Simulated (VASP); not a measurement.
# MgPd (Pm-3m) in VASP: a series of runs

Runs on MgPd. Level: r2SCAN. Tasks: relaxation of cell and atoms, single point.

Program: VASP 6.6.1. These are calculated values, not measurements. Logs are shortened: lines on timing, memory, paths and dates and some standing lists are left out, and cuts for length are marked.

## (1) The cell of the first run

Symmetry: Pm-3m, No. 221, cubic system. The conventional cell has a = 3.160 Å, b = 3.160 Å, c = 3.160 Å, α = 90.00°, β = 90.00°, γ = 90.00°. Mg (site symmetry m-3m) has 8 Pd at 2.74 Å and 6 Mg at 3.16 Å within 3.6 Å. Pd (site symmetry m-3m) has 8 Mg at 2.74 Å and 6 Pd at 3.16 Å within 3.6 Å.

## (2) Relaxation of cell and atoms, r2SCAN, target pressure 10 GPa, at which the enthalpy is minimised

File POSCAR:

```
MgPd
1.0
    3.1600000000      0.0000000000      0.0000000000
    0.0000000000      3.1600000000      0.0000000000
    0.0000000000      0.0000000000      3.1600000000
Mg Pd
1 1
Direct
    0.0000000000      0.0000000000      0.0000000000
    0.5000000000      0.5000000000      0.5000000000
```

File INCAR.step1:

```
PREC     = Accurate       # precision mode
ENCUT    = 600            # plane-wave cutoff, eV
ISMEAR   = 1              # smearing method
SIGMA    = 0.1            # smearing width, eV
LREAL    = False          # projectors in reciprocal space
LASPH    = True           # aspherical terms in the spheres
NELM     = 60             # most SCF steps
GGA      = PE             # functional
ALGO     = Normal         # electronic algorithm
EDIFF    = 1E-4           # SCF threshold, eV
LWAVE    = True           # write WAVECAR
LCHARG   = False          # write CHGCAR
```

File INCAR.step2:

```
PREC     = Accurate       # precision mode
ENCUT    = 600            # plane-wave cutoff, eV
EDIFF    = 1E-6           # SCF threshold, eV
ISMEAR   = 1              # smearing method
SIGMA    = 0.1            # smearing width, eV
LREAL    = False          # projectors in reciprocal space
LASPH    = True           # aspherical terms in the spheres
NELM     = 60             # most SCF steps
ALGO     = Normal         # electronic algorithm
ISIF     = 3              # what is computed and relaxed
LWAVE    = False          # write WAVECAR
LCHARG   = False          # write CHGCAR
METAGGA  = R2SCAN         # meta-GGA
LMIXTAU  = True         
IBRION   = 2              # ionic algorithm
NSW      = 80             # ionic steps
EDIFFG   = -0.01          # ionic threshold
PSTRESS  = 100.0        
ISTART   = 1
```

File KPOINTS:

```
Automatic mesh
0
Gamma
  7 7 7
```

Potentials or basis: VASP PAW PBE potentials, release 64 (Mg, Pd).

Started as:

```
> cat potpaw_PBE.64/Mg/POTCAR potpaw_PBE.64/Pd/POTCAR > POTCAR
> cp INCAR.step1 INCAR
> mpirun -np 1 vasp_std > vasp.out
> cp INCAR.step2 INCAR
> mpirun -np 1 vasp_std > vasp.out
```

OUTCAR:

```text
PREC = Accurate
   ENCUT = 600
   EDIFF = 1E-6
   ISMEAR = 1
   LREAL = False
   LASPH = True
   NELM = 60
   ISIF = 3
   METAGGA = R2SCAN
   IBRION = 2
   NSW = 80
   EDIFFG = -0.01
   PSTRESS = 100.0
   ISTART = 1

 ion  position               nearest neighbor table
   1  0.000  0.000  0.000-   2 2.74   2 2.74   2 2.74   2 2.74   2 2.74   2 2.74   2 2.74   2 2.74

   2  0.500  0.500  0.500-   1 2.74   1 2.74   1 2.74   1 2.74   1 2.74   1 2.74   1 2.74   1 2.74

  LATTYP: Found a simple cubic cell.
 ALAT       =     3.1600000000

  Lattice vectors:

 A1 = (   3.1600000000,   0.0000000000,   0.0000000000)
 A2 = (   0.0000000000,   3.1600000000,   0.0000000000)
 A3 = (   0.0000000000,   0.0000000000,   3.1600000000)

Analysis of symmetry for initial positions (statically):
=====================================================================
 Subroutine PRICEL returns:
 Original cell was already a primitive cell.

 Routine SETGRP: Setting up the symmetry group for a
 simple cubic supercell.

 Subroutine GETGRP returns: Found 48 space group operations
 (whereof 48 operations were pure point group operations)
 out of a pool of 48 trial point group operations.

The static configuration has the point symmetry O_h .

Analysis of symmetry for dynamics (positions and initial velocities):
=====================================================================
 Subroutine PRICEL returns:
 Original cell was already a primitive cell.

 Routine SETGRP: Setting up the symmetry group for a
 simple cubic supercell.

 Subroutine GETGRP returns: Found 48 space group operations
 (whereof 48 operations were pure point group operations)
 out of a pool of 48 trial point group operations.

The dynamic configuration has the point symmetry O_h .

 Subroutine INISYM returns: Found 48 space group operations
 (whereof 48 operations are pure point group operations),
 and found     1 'primitive' translations

----------------------------------------------------------------------------------------

                                     Primitive cell

  volume of cell :      31.5545

  direct lattice vectors                    reciprocal lattice vectors
     3.160000000  0.000000000  0.000000000     0.316455696  0.000000000  0.000000000
     0.000000000  3.160000000  0.000000000     0.000000000  0.316455696  0.000000000
     0.000000000  0.000000000  3.160000000     0.000000000  0.000000000  0.316455696

  length of vectors
     3.160000000  3.160000000  3.160000000     0.316455696  0.316455696  0.316455696

  position of ions in fractional coordinates (direct lattice)
     0.000000000  0.000000000  0.000000000
     0.500000000  0.500000000  0.500000000

  ion indices of the primitive-cell ions
   primitive index   ion index
                 1           1
                 2           2

----------------------------------------------------------------------------------------

 KPOINTS: Automatic mesh

Automatic generation of k-mesh.
 Grid dimensions read from file:
 generate k-points for:    7    7    7

 Generating k-lattice:

  Cartesian coordinates                     Fractional coordinates (reciprocal lattice)
     0.045207957  0.000000000  0.000000000     0.142857143  0.000000000  0.000000000
     0.000000000  0.045207957  0.000000000     0.000000000  0.142857143  0.000000000
     0.000000000  0.000000000  0.045207957     0.000000000  0.000000000  0.142857143

  Length of vectors
     0.045207957  0.045207957  0.045207957

  Shift w.r.t. Gamma in fractional coordinates (k-lattice)
     0.000000000  0.000000000  0.000000000

 Subroutine IBZKPT returns following result:
 ===========================================

 Found     20 irreducible k-points:

 Following reciprocal coordinates:
            Coordinates               Weight
  0.000000  0.000000  0.000000      1.000000
  0.142857  0.000000  0.000000      6.000000
  0.285714  0.000000  0.000000      6.000000
  0.428571  0.000000  0.000000      6.000000
  0.142857  0.142857  0.000000     12.000000
  0.285714  0.142857  0.000000     24.000000
[... 12 lines left out ...]
  0.428571  0.428571  0.285714     24.000000
  0.428571  0.428571  0.428571      8.000000
   k-points           NKPTS =     20   k-points in BZ     NKDIM =     20   number of bands    NBANDS=     10
   number of dos      NEDOS =    301   number of ions     NIONS =      2
   total plane-waves  NPLWV =  21952
   dimension x,y,z NGX =    28 NGY =   28 NGZ =   28
   dimension x,y,z NGXF=    56 NGYF=   56 NGZF=   56
   ions per type =               1   1
   NGX,Y,Z   is equivalent  to a cutoff of  14.73, 14.73, 14.73 a.u.
   NGXF,Y,Z  is equivalent  to a cutoff of  29.46, 29.46, 29.46 a.u.
 SYSTEM =  unknown system
   PREC   = accura    normal or accurate (medium, high low for compatibility)
   ISTART =      1    job   : 0-new  1-cont  2-samecut
   ICHARG =      0    charge: 1-file 2-atom 10-const
   ISPIN  =      1    spin polarized calculation?
   LNONCOLLINEAR =      F non collinear calculations
   LSORBIT =      F    spin-orbit coupling
   LASPH  =      T    aspherical Exc in radial PAW
   ENCUT  =  600.0 eV  44.10 Ry    6.64 a.u.   6.31  6.31  6.31*2*pi/ulx,y,z
   NELM   =     60;   NELMIN=  2; NELMDL=  0     # of ELM steps
   EDIFF  = 0.1E-05   stopping-criterion for ELM
   LREAL  =      F    real-space projection
   EDIFFG = -.1E-01   stopping-criterion for IOM
   NSW    =     80    number of steps for IOM
   IBRION =      2    ionic relax: 0-MD 1-quasi-New 2-CG
   NFREE  =      1    steps in history (QN), initial steepest desc. (CG)
   ISIF   =      3    stress and relaxation
   ISYM   =      2    0-nonsym 1-usesym 2-fastsym
   POTIM  = 0.5000    time-step for ionic-motion
   TEBEG  =    0.0;   TEEND  =   0.0 temperature during run
   PSTRESS=  100.0 pullay stress
   NELECT =      12.0000    total number of electrons
   NUPDOWN=      -1.0000    fix difference up-down
   EMIN   =  10.00;   EMAX   =-10.00  energy-range for DOS
   EFERMI =   0.00;   METHOD = LEGACY
   ISMEAR =     1;   SIGMA  =   0.10  broadening in eV -4-tet -1-fermi 0-gaus
   EFERMI_NEDOS =   21; number of points for ismear=-14 and -15
   IALGO  =     38    algorithm
   IMIX   =      4    mixing-type and parameters
     AMIX     =   0.40;   BMIX     =  1.00
     AMIX_MAG =   1.60;   BMIX_MAG =  1.00
  volume/ion in A,a.u.               =      15.78       106.47
  Fermi-wavevector in a.u.,A,eV,Ry     =   1.186082  2.241371 19.140557  1.406791
  Thomas-Fermi vector in A             =   2.322263
   LORBIT       =      0    0 simple, 1 ext, 2 COOP (PROOUT), +10 PAW based schemes
   METAGGA = R2SCAN    functional components
   LHFCALC =     F    Hartree Fock is set to
   AEXX    =    0.0000 exact exchange contribution
   IVDW    =     0    specifies the selected vdW correction
   LEPSILON=     F    determine dielectric tensor
   LRPA    =     F    only Hartree local field effects (RPA)
 conjugate gradient relaxation of ions
 non-spin polarized calculation
 Methfessel and Paxton  Order N= 1 SIGMA  =   0.10
  energy-cutoff  :      600.00
  volume of cell :       31.55
 maximum number of plane-waves:      1066
 NGX is ok and might be reduce to    28
   NGX = 13   NGY = 13   NGZ = 13

--------------------------------------- Ionic step        1  -------------------------------------------

 number of electron      11.9999998 magnetization

 Free energy of the ion-electron system (eV)
  ---------------------------------------------------
  ext. energy  EPLUGINS =         0.00000000
  ---------------------------------------------------
  free energy    TOTEN  =       -28.55617776 eV

  energy without entropy =      -28.55689235  energy(sigma->0) =      -28.55641595

------------------------ aborting loop because EDIFF is reached ----------------------------------------

  FORCE on cell =-STRESS in cart. coord.  units (eV):
  Direction    XX          YY          ZZ          XY          YZ          ZX
  --------------------------------------------------------------------------------------
  -------------------------------------------------------------------------------------
  Total       -0.1196237     -0.1196237     -0.1196237      0.0000000      0.0000000     -0.0000000
  in kB       -6.0738832     -6.0738832     -6.0738832      0.0000000      0.0000000     -0.0000000
  external PRESSURE =    -106.0738832 kB  Pullay stress =     100.0000000 kB

 VOLUME and BASIS-vectors are now :
 -----------------------------------------------------------------------------
  energy-cutoff  :      600.00
  volume of cell :       31.55
      direct lattice vectors                 reciprocal lattice vectors
     3.160000000  0.000000000  0.000000000     0.316455696  0.000000000  0.000000000
     0.000000000  3.160000000  0.000000000     0.000000000  0.316455696  0.000000000
     0.000000000  0.000000000  3.160000000     0.000000000  0.000000000  0.316455696
[... 46 lines left out ...]
  FREE ENERGIE OF THE ION-ELECTRON SYSTEM (eV)
  ---------------------------------------------------
  free  energy   TOTEN  =       -28.2993200825 eV

  energy  without entropy=      -28.2987908108  energy(sigma->0) =      -28.29914366

  enthalpy is  TOTEN    =       -26.6128293429 eV   P V=        1.6864907396

--------------------------------------- Ionic step        3  -------------------------------------------

 number of electron      12.0000001 magnetization

 Free energy of the ion-electron system (eV)
  ---------------------------------------------------
  ext. energy  EPLUGINS =         0.00000000
  ---------------------------------------------------
  free energy    TOTEN  =       -28.48786331 eV

  energy without entropy =      -28.48661487  energy(sigma->0) =      -28.48744716

 E-fermi :   7.9750     XC(G=0): -12.5375

 val. band max:        7.9537119486   @ k =   0.4286   0.4286   0.0000
 cond. band min:       8.1295964845   @ k =   0.4286   0.1429   0.1429
 fundamental gap:      0.1758845359
 Fermi energy:         7.9750148588

 k-point     1 :       0.0000    0.0000    0.0000
  band No.  band energies     occupation
      1      -0.8426      2.00000
      2       2.9280      2.00000
      3       2.9280      2.00000
      4       5.2977      2.00000
      5       5.2977      2.00000
      6       5.2977      2.00000
      7      15.6191      0.00000
      8      15.6191      0.00000
      9      15.6191      0.00000
     10      18.3564      0.00000

 k-point     2 :       0.1429    0.0000    0.0000
  band No.  band energies     occupation
      1      -0.4679      2.00000
      2       3.0079      2.00000
      3       3.0954      2.00000
      4       5.1070      2.00000
      5       5.1070      2.00000
      6       5.3194      2.00000
      7      13.2120      0.00000
      8      16.1226      0.00000
      9      16.1226      0.00000
     10      18.0331      0.00000
[... 254 lines left out ...]
 POSITION                                       TOTAL-FORCE (eV/Angst)
 -----------------------------------------------------------------------------------
      0.00000      0.00000      0.00000        -0.000000     -0.000000      0.000000
      1.53561      1.53561      1.53561         0.000000      0.000000      0.000000
 -----------------------------------------------------------------------------------
    total drift:                                0.000000      0.000000      0.000000

  FREE ENERGIE OF THE ION-ELECTRON SYSTEM (eV)
  ---------------------------------------------------
  free  energy   TOTEN  =       -28.4878633067 eV

  energy  without entropy=      -28.4866148738  energy(sigma->0) =      -28.48744716

  enthalpy is  TOTEN    =       -26.6797559271 eV   P V=        1.8081073795

 reached required accuracy - stopping structural energy minimisation
```

It took 1.8 min on 1 thread of Intel Xeon (Emerald Rapids), shared host; peak memory 0.18 GiB.

Results:

* Free energy: -28.4879 eV
* Relaxed volume: 14.48 Å³/atom
* Relaxed cell: a = 3.071 Å, b = 3.071 Å, c = 3.071 Å, α = 90.00°, β = 90.00°, γ = 90.00°
* Space group after relaxing (to 0.1 Å): Pm-3m (No. 221)
* Energy change on relaxing (the run minimises the enthalpy): +34.2 meV/atom
* Ionic steps: 3
* Pressure after relaxing: 9.9 GPa
* Band gap on the k mesh: zero (bands 6 and 7 overlap by 1.82 eV)

Step by step:
```
step  energy change (eV)  largest force (eV/Å)  pressure (GPa)  volume (Å³)
   1              0.0000                0.0000           -0.61        31.55
   2              0.2569                0.0000           21.88        27.02
   3              0.0683                0.0000            9.90        28.97
```

Final structure:
```
Mg Pd
1.0
     3.07122    0.00000    0.00000
     0.00000    3.07122    0.00000
     0.00000    0.00000    3.07122
Mg Pd
1 1
Direct
  0.00000 0.00000 0.00000
  0.50000 0.50000 0.50000
```

Levels at points of the mesh, in eV from the Fermi level:
| k point | band 2 | band 3 | band 4 | band 5 | band 6 | band 7 | band 8 | band 9 | band 10 |
| --- | --- | --- | --- | --- | --- | --- | --- | --- | --- |
| (0.00, 0.00, 0.00) | -5.05 | -5.05 | -2.68 | -2.68 | -2.68 | 7.64 | 7.64 | 7.64 | 10.38 |

Caveat: the cell is relaxed towards a set pressure, so the run minimises the enthalpy, not the energy; the PAW data sets were made with another functional, which shifts forces and pressure a little.

## (3) Single point, r2SCAN

This run uses another cell than the first one, of 13.00 Å³/atom.

File POSCAR:

```
MgPd
1.0
    2.9625927004      0.0000000000      0.0000000000
    0.0000000000      2.9625927004      0.0000000000
    0.0000000000      0.0000000000      2.9625927004
Mg Pd
1 1
Direct
    0.0000000000      0.0000000000      0.0000000000
    0.5000000000      0.5000000000      0.5000000000
```

File INCAR.step1:

```
SYSTEM = MgPd
ALGO = Normal
EDIFF = 1E-4
ENCUT = 520
GGA = PE
ISMEAR = 1
LASPH = .TRUE.
LCHARG = .FALSE.
LREAL = .FALSE.
LWAVE = .TRUE.
NBANDS = 13
NELM = 100
PREC = Accurate
SIGMA = 0.1
```

File INCAR.step2:

```
SYSTEM = MgPd
ALGO = Normal
EDIFF = 1E-7
ENCUT = 520
ISIF = 2
ISMEAR = 1
ISTART = 1
LASPH = .TRUE.
LCHARG = .FALSE.
LMIXTAU = .TRUE.
LREAL = .FALSE.
LWAVE = .FALSE.
METAGGA = R2SCAN
NBANDS = 13
NELM = 100
PREC = Accurate
SIGMA = 0.1
```

File KPOINTS:

```
k-points
0
G
  7 7 7
  0 0 0
```

Potentials or basis: VASP PAW PBE potentials, release 64 (Mg, Pd).

Started as:

```
> cat potpaw_PBE.64/Mg/POTCAR potpaw_PBE.64/Pd/POTCAR > POTCAR
> cp INCAR.step1 INCAR
> mpirun -np 1 vasp_std > vasp.out
> cp INCAR.step2 INCAR
> mpirun -np 1 vasp_std > vasp.out
```

Run time: 24 s. Hardware: 1 thread of Intel Xeon 8481C, shared host; peak memory 0.15 GiB.

It converged, with:

```yaml
Free_energy: -28.1338 eV
Pressure: 30.2 GPa
Band_gap_on_the_k_mesh: zero (bands 6 and 7 overlap by 1.74 eV)
```

Levels at points of the mesh, in eV from the Fermi level:
```tsv
k point	band 4	band 5	band 6	band 7	band 8	band 9
(0.00, 0.00, 0.00)	-3.07	-3.07	-3.07	8.06	8.06	8.06
```

Caveat: the cell stands under pressure; the PAW data sets were made with another functional, which shifts forces and pressure a little.

[end of part 1 of 2]

The gap in the log of VASP goes by the Fermi energy; the results here count the filled bands.